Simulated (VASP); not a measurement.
# GeRh (P2_13) in VASP: single point with r2SCAN

Aim: the single point of GeRh with r2SCAN.

Program: VASP 6.6.1. These are calculated values, not measurements. Logs are shortened: lines on timing, memory, paths and dates and some standing lists are left out, and cuts for length are marked.

## (1) The cell of the first run

Symmetry: P2_13, No. 198, cubic system. The conventional cell has a = 4.908 Å, b = 4.908 Å, c = 4.908 Å, α = 90.00°, β = 90.00°, γ = 90.00°. Ge (site symmetry 3) has 7 Rh at 2.42 to 2.90 Å and 6 Ge at 3.06 Å within 3.2 Å. Rh (site symmetry 3) has 7 Ge at 2.42 to 2.90 Å and 6 Rh at 3.01 Å within 3.2 Å.

## (2) Single point, r2SCAN

File POSCAR:

```
GeRh
1.0
    4.9083890000      0.0000000000      0.0000000000
    0.0000000000      4.9083890000      0.0000000000
    0.0000000000      0.0000000000      4.9083890000
Ge Rh
4 4
Direct
    0.1662820000      0.3337180000      0.6662820000
    0.3337180000      0.6662820000      0.1662820000
    0.6662820000      0.1662820000      0.3337180000
    0.8337180000      0.8337180000      0.8337180000
    0.8822090000      0.6177910000      0.3822090000
    0.6177910000      0.3822090000      0.8822090000
    0.3822090000      0.8822090000      0.6177910000
    0.1177910000      0.1177910000      0.1177910000
```

File INCAR.step1:

```
PREC = Accurate
ENCUT = 520
ISMEAR = 1
SIGMA = 0.15
LREAL = False
LASPH = True
NELM = 80
NBANDS = 68
GGA = PE
ALGO = Normal
EDIFF = 1E-4
LWAVE = True
LCHARG = False
```

File INCAR.step2:

```
PREC = Accurate
ENCUT = 520
EDIFF = 1E-6
ISMEAR = 1
SIGMA = 0.15
LREAL = False
LASPH = True
NELM = 80
ALGO = Normal
ISIF = 2
LWAVE = False
LCHARG = True
METAGGA = R2SCAN
LMIXTAU = True
LELF = True
LVHAR = True
NBANDS = 68
ISTART = 1
```

File KPOINTS:

```
regular mesh
0
Gamma
  5 5 5
```

Potentials or basis: VASP PAW PBE potentials, release 64 (Ge_d, Rh_pv).

On the command line:

```sh
> cat potpaw_PBE.64/Ge_d/POTCAR potpaw_PBE.64/Rh_pv/POTCAR > POTCAR
> cp INCAR.step1 INCAR
> mpirun -np 1 vasp_std > vasp.out
> cp INCAR.step2 INCAR
> mpirun -np 1 vasp_std > vasp.out
```

OUTCAR:

```text
PREC = Accurate
   ENCUT = 520
   EDIFF = 1E-6
   ISMEAR = 1
   LREAL = False
   LASPH = True
   NELM = 80
   ISIF = 2
   METAGGA = R2SCAN
   ISTART = 1

 ion  position               nearest neighbor table
   1  0.166  0.334  0.666-   5 2.42   6 2.47   7 2.47   8 2.47   8 2.90   6 2.90   7 2.90
   2  0.334  0.666  0.166-   6 2.42   5 2.47   7 2.47   8 2.47   5 2.90   7 2.90   8 2.90
   3  0.666  0.166  0.334-   7 2.42   6 2.47   5 2.47   8 2.47   6 2.90   8 2.90   5 2.90
   4  0.834  0.834  0.834-   8 2.42   6 2.47   7 2.47   5 2.47   7 2.90   5 2.90   6 2.90
   5  0.882  0.618  0.382-   1 2.42   2 2.47   3 2.47   4 2.47   4 2.90   2 2.90   3 2.90   8 3.01
                             6 3.01   6 3.01   8 3.01   7 3.01   7 3.01
   6  0.618  0.382  0.882-   2 2.42   1 2.47   3 2.47   4 2.47   1 2.90   3 2.90   4 2.90   8 3.01
                             5 3.01   5 3.01   7 3.01   7 3.01   8 3.01
   7  0.382  0.882  0.618-   3 2.42   2 2.47   1 2.47   4 2.47   2 2.90   4 2.90   1 2.90   8 3.01
                             8 3.01   5 3.01   6 3.01   6 3.01   5 3.01
   8  0.118  0.118  0.118-   4 2.42   2 2.47   3 2.47   1 2.47   3 2.90   1 2.90   2 2.90   5 3.01
                             6 3.01   7 3.01   7 3.01   5 3.01   6 3.01

  LATTYP: Found a simple cubic cell.
 ALAT       =     4.9083890000

  Lattice vectors:

 A1 = (   4.9083890000,   0.0000000000,   0.0000000000)
 A2 = (   0.0000000000,   4.9083890000,   0.0000000000)
 A3 = (   0.0000000000,   0.0000000000,   4.9083890000)

Analysis of symmetry for initial positions (statically):
=====================================================================
 Subroutine PRICEL returns:
 Original cell was already a primitive cell.

 Routine SETGRP: Setting up the symmetry group for a
 simple cubic supercell.

 Subroutine GETGRP returns: Found 12 space group operations
 (whereof  3 operations were pure point group operations)
 out of a pool of 48 trial point group operations.

The static configuration has the point symmetry C_3 .
 The point group associated with its full space group is T   .

Analysis of symmetry for dynamics (positions and initial velocities):
=====================================================================
 Subroutine PRICEL returns:
 Original cell was already a primitive cell.

 Routine SETGRP: Setting up the symmetry group for a
 simple cubic supercell.

 Subroutine GETGRP returns: Found 12 space group operations
 (whereof  3 operations were pure point group operations)
 out of a pool of 48 trial point group operations.

The dynamic configuration has the point symmetry C_3 .
 The point group associated with its full space group is T   .

 Subroutine INISYM returns: Found 12 space group operations
 (whereof  3 operations are pure point group operations),
 and found     1 'primitive' translations

----------------------------------------------------------------------------------------

                                     Primitive cell

  volume of cell :     118.2543

  direct lattice vectors                    reciprocal lattice vectors
     4.908389000  0.000000000  0.000000000     0.203732834  0.000000000  0.000000000
     0.000000000  4.908389000  0.000000000     0.000000000  0.203732834  0.000000000
     0.000000000  0.000000000  4.908389000     0.000000000  0.000000000  0.203732834

  length of vectors
     4.908389000  4.908389000  4.908389000     0.203732834  0.203732834  0.203732834

  position of ions in fractional coordinates (direct lattice)
     0.166282000  0.333718000  0.666282000
     0.333718000  0.666282000  0.166282000
     0.666282000  0.166282000  0.333718000
     0.833718000  0.833718000  0.833718000
     0.882209000  0.617791000  0.382209000
     0.617791000  0.382209000  0.882209000
     0.382209000  0.882209000  0.617791000
     0.117791000  0.117791000  0.117791000

  ion indices of the primitive-cell ions
   primitive index   ion index
                 1           1
                 2           2
                 3           3
                 4           4
                 5           5
                 6           6
                 7           7
                 8           8

----------------------------------------------------------------------------------------

 KPOINTS: regular mesh

Automatic generation of k-mesh.
 Grid dimensions read from file:
 generate k-points for:    5    5    5

 Generating k-lattice:

  Cartesian coordinates                     Fractional coordinates (reciprocal lattice)
     0.040746567  0.000000000  0.000000000     0.200000000  0.000000000  0.000000000
     0.000000000  0.040746567  0.000000000     0.000000000  0.200000000  0.000000000
     0.000000000  0.000000000  0.040746567     0.000000000  0.000000000  0.200000000

  Length of vectors
     0.040746567  0.040746567  0.040746567

  Shift w.r.t. Gamma in fractional coordinates (k-lattice)
     0.000000000  0.000000000  0.000000000

 Subroutine IBZKPT returns following result:
 ===========================================

 Found     11 irreducible k-points:

 Following reciprocal coordinates:
            Coordinates               Weight
  0.000000  0.000000  0.000000      1.000000
  0.200000  0.000000  0.000000      6.000000
  0.400000  0.000000  0.000000      6.000000
  0.200000  0.200000  0.000000     12.000000
  0.400000  0.200000  0.000000     12.000000
 -0.200000  0.400000  0.000000     12.000000
  0.400000  0.400000  0.000000     12.000000
  0.200000  0.200000  0.200000      8.000000
  0.400000  0.200000  0.200000     24.000000
  0.400000  0.400000  0.200000     24.000000
  0.400000  0.400000  0.400000      8.000000
   k-points           NKPTS =     11   k-points in BZ     NKDIM =     11   number of bands    NBANDS=     68
   number of dos      NEDOS =    301   number of ions     NIONS =      8
   total plane-waves  NPLWV =  64000
   dimension x,y,z NGX =    40 NGY =   40 NGZ =   40
   dimension x,y,z NGXF=    80 NGYF=   80 NGZF=   80
   ions per type =               4   4
   NGX,Y,Z   is equivalent  to a cutoff of  13.55, 13.55, 13.55 a.u.
   NGXF,Y,Z  is equivalent  to a cutoff of  27.10, 27.10, 27.10 a.u.
 SYSTEM =  unknown system
   PREC   = accura    normal or accurate (medium, high low for compatibility)
   ISTART =      1    job   : 0-new  1-cont  2-samecut
   ICHARG =      0    charge: 1-file 2-atom 10-const
   ISPIN  =      1    spin polarized calculation?
   LNONCOLLINEAR =      F non collinear calculations
   LSORBIT =      F    spin-orbit coupling
   LASPH  =      T    aspherical Exc in radial PAW
   ENCUT  =  520.0 eV  38.22 Ry    6.18 a.u.   9.13  9.13  9.13*2*pi/ulx,y,z
   NELM   =     80;   NELMIN=  2; NELMDL=  0     # of ELM steps
   EDIFF  = 0.1E-05   stopping-criterion for ELM
   LREAL  =      F    real-space projection
[... 7 lines left out ...]
   TEBEG  =    0.0;   TEEND  =   0.0 temperature during run
   PSTRESS=    0.0 pullay stress
   NELECT =     116.0000    total number of electrons
   NUPDOWN=      -1.0000    fix difference up-down
   EMIN   =  10.00;   EMAX   =-10.00  energy-range for DOS
   EFERMI =   0.00;   METHOD = LEGACY
   ISMEAR =     1;   SIGMA  =   0.15  broadening in eV -4-tet -1-fermi 0-gaus
   EFERMI_NEDOS =   21; number of points for ismear=-14 and -15
   IALGO  =     38    algorithm
   IMIX   =      4    mixing-type and parameters
     AMIX     =   0.40;   BMIX     =  1.00
     AMIX_MAG =   1.60;   BMIX_MAG =  1.00
  volume/ion in A,a.u.               =      14.78        99.75
  Fermi-wavevector in a.u.,A,eV,Ry     =   1.626629  3.073883 35.999955  2.645922
  Thomas-Fermi vector in A             =   2.719557
   LORBIT       =      0    0 simple, 1 ext, 2 COOP (PROOUT), +10 PAW based schemes
   METAGGA = R2SCAN    functional components
   LHFCALC =     F    Hartree Fock is set to
   AEXX    =    0.0000 exact exchange contribution
   IVDW    =     0    specifies the selected vdW correction
   LEPSILON=     F    determine dielectric tensor
   LRPA    =     F    only Hartree local field effects (RPA)
 non-spin polarized calculation
 Methfessel and Paxton  Order N= 1 SIGMA  =   0.15
  energy-cutoff  :      520.00
  volume of cell :      118.25
 maximum number of plane-waves:      3197
 NGX is ok and might be reduce to    40
   NGX = 19   NGY = 19   NGZ = 19

 number of electron     115.9999967 magnetization

 Free energy of the ion-electron system (eV)
  ---------------------------------------------------
  ext. energy  EPLUGINS =         0.00000000
  ---------------------------------------------------
  free energy    TOTEN  =      -155.98908735 eV

  energy without entropy =     -155.98944411  energy(sigma->0) =     -155.98920627

 E-fermi :  10.0092     XC(G=0): -14.2239

 val. band max:        9.9684402104   @ k =   0.4000   0.4000   0.0000
 cond. band min:      10.0437030960   @ k =   0.4000   0.4000   0.4000
 fundamental gap:      0.0752628856
 Fermi energy:        10.0092325794

 k-point     1 :       0.0000    0.0000    0.0000
  band No.  band energies     occupation
      1     -37.8905      2.00000
      2     -37.8905      2.00000
      3     -37.8905      2.00000
      4     -37.8775      2.00000
      5     -37.8775      2.00000
      6     -37.8775      2.00000
[... 60 lines left out ...]
     67      14.5382      0.00000
     68      15.2477      0.00000

 k-point     2 :       0.2000    0.0000    0.0000
  band No.  band energies     occupation
      1     -37.9032      2.00000
      2     -37.8955      2.00000
      3     -37.8943      2.00000
      4     -37.8845      2.00000
      5     -37.8691      2.00000
      6     -37.8527      2.00000
[... 60 lines left out ...]
     67      14.9101      0.00000
     68      15.9360      0.00000

 k-point     3 :       0.4000    0.0000    0.0000
  band No.  band energies     occupation
      1     -37.9061      2.00000
      2     -37.9021      2.00000
      3     -37.9016      2.00000
      4     -37.8965      2.00000
      5     -37.8449      2.00000
      6     -37.8258      2.00000
[... 557 lines left out ...]
     67      15.4072      0.00000
     68      15.9352      0.00000

 k-point    11 :       0.4000    0.4000    0.4000
  band No.  band energies     occupation
      1     -37.9107      2.00000
      2     -37.9076      2.00000
      3     -37.8935      2.00000
      4     -37.8885      2.00000
      5     -37.8531      2.00000
      6     -37.8434      2.00000
[... 60 lines left out ...]
     67      15.4660      0.00000
     68      15.4697      0.00000

------------------------ aborting loop because EDIFF is reached ----------------------------------------

  FORCE on cell =-STRESS in cart. coord.  units (eV):
  Direction    XX          YY          ZZ          XY          YZ          ZX
  --------------------------------------------------------------------------------------
  -------------------------------------------------------------------------------------
  Total       -0.0833620     -0.0833620     -0.0833620     -0.0000000     -0.0000000      0.0000000
  in kB       -1.1294367     -1.1294367     -1.1294367     -0.0000000     -0.0000000      0.0000000
  external PRESSURE =      -1.1294367 kB  Pullay stress =       0.0000000 kB

 VOLUME and BASIS-vectors are now :
 -----------------------------------------------------------------------------
  energy-cutoff  :      520.00
  volume of cell :      118.25
      direct lattice vectors                 reciprocal lattice vectors
     4.908389000  0.000000000  0.000000000     0.203732834  0.000000000  0.000000000
     0.000000000  4.908389000  0.000000000     0.000000000  0.203732834  0.000000000
     0.000000000  0.000000000  4.908389000     0.000000000  0.000000000  0.203732834

 POSITION                                       TOTAL-FORCE (eV/Angst)
 -----------------------------------------------------------------------------------
      0.81618      1.63802      3.27037        -0.012322      0.012322     -0.012322
      1.63802      3.27037      0.81618         0.012322     -0.012322     -0.012322
      3.27037      0.81618      1.63802        -0.012322     -0.012322      0.012322
      4.09221      4.09221      4.09221         0.012322      0.012322      0.012322
      4.33022      3.03236      1.87603         0.008911     -0.008911      0.008911
      3.03236      1.87603      4.33022        -0.008911      0.008911      0.008911
      1.87603      4.33022      3.03236         0.008911      0.008911     -0.008911
      0.57816      0.57816      0.57816        -0.008911     -0.008911     -0.008911
 -----------------------------------------------------------------------------------
    total drift:                               -0.000001     -0.000000      0.000000

  FREE ENERGIE OF THE ION-ELECTRON SYSTEM (eV)
  ---------------------------------------------------
  free  energy   TOTEN  =      -155.9890873497 eV

  energy  without entropy=     -155.9894441113  energy(sigma->0) =     -155.98920627
```

Wall time 5.5 min (1 thread of Oxide Virtual Turin-like, shared host); peak memory 0.25 GiB.

Results:

* Free energy: -155.9891 eV
* Pressure: -0.1 GPa
* Largest force: 0.021 eV/Å
* Band gap on the k mesh: zero (band 58 reaches 9.97 eV, above the bottom of band 59 at 9.79 eV)

Forces in eV/Å, atoms in the order of the input:
```
Ge  -0.012  0.012 -0.012
Ge   0.012 -0.012 -0.012
Ge  -0.012 -0.012  0.012
Ge   0.012  0.012  0.012
Rh   0.009 -0.009  0.009
Rh  -0.009  0.009  0.009
Rh   0.009  0.009 -0.009
Rh  -0.009 -0.009 -0.009
```

Caveat: the PAW data sets were made with another functional, which shifts forces and pressure a little.
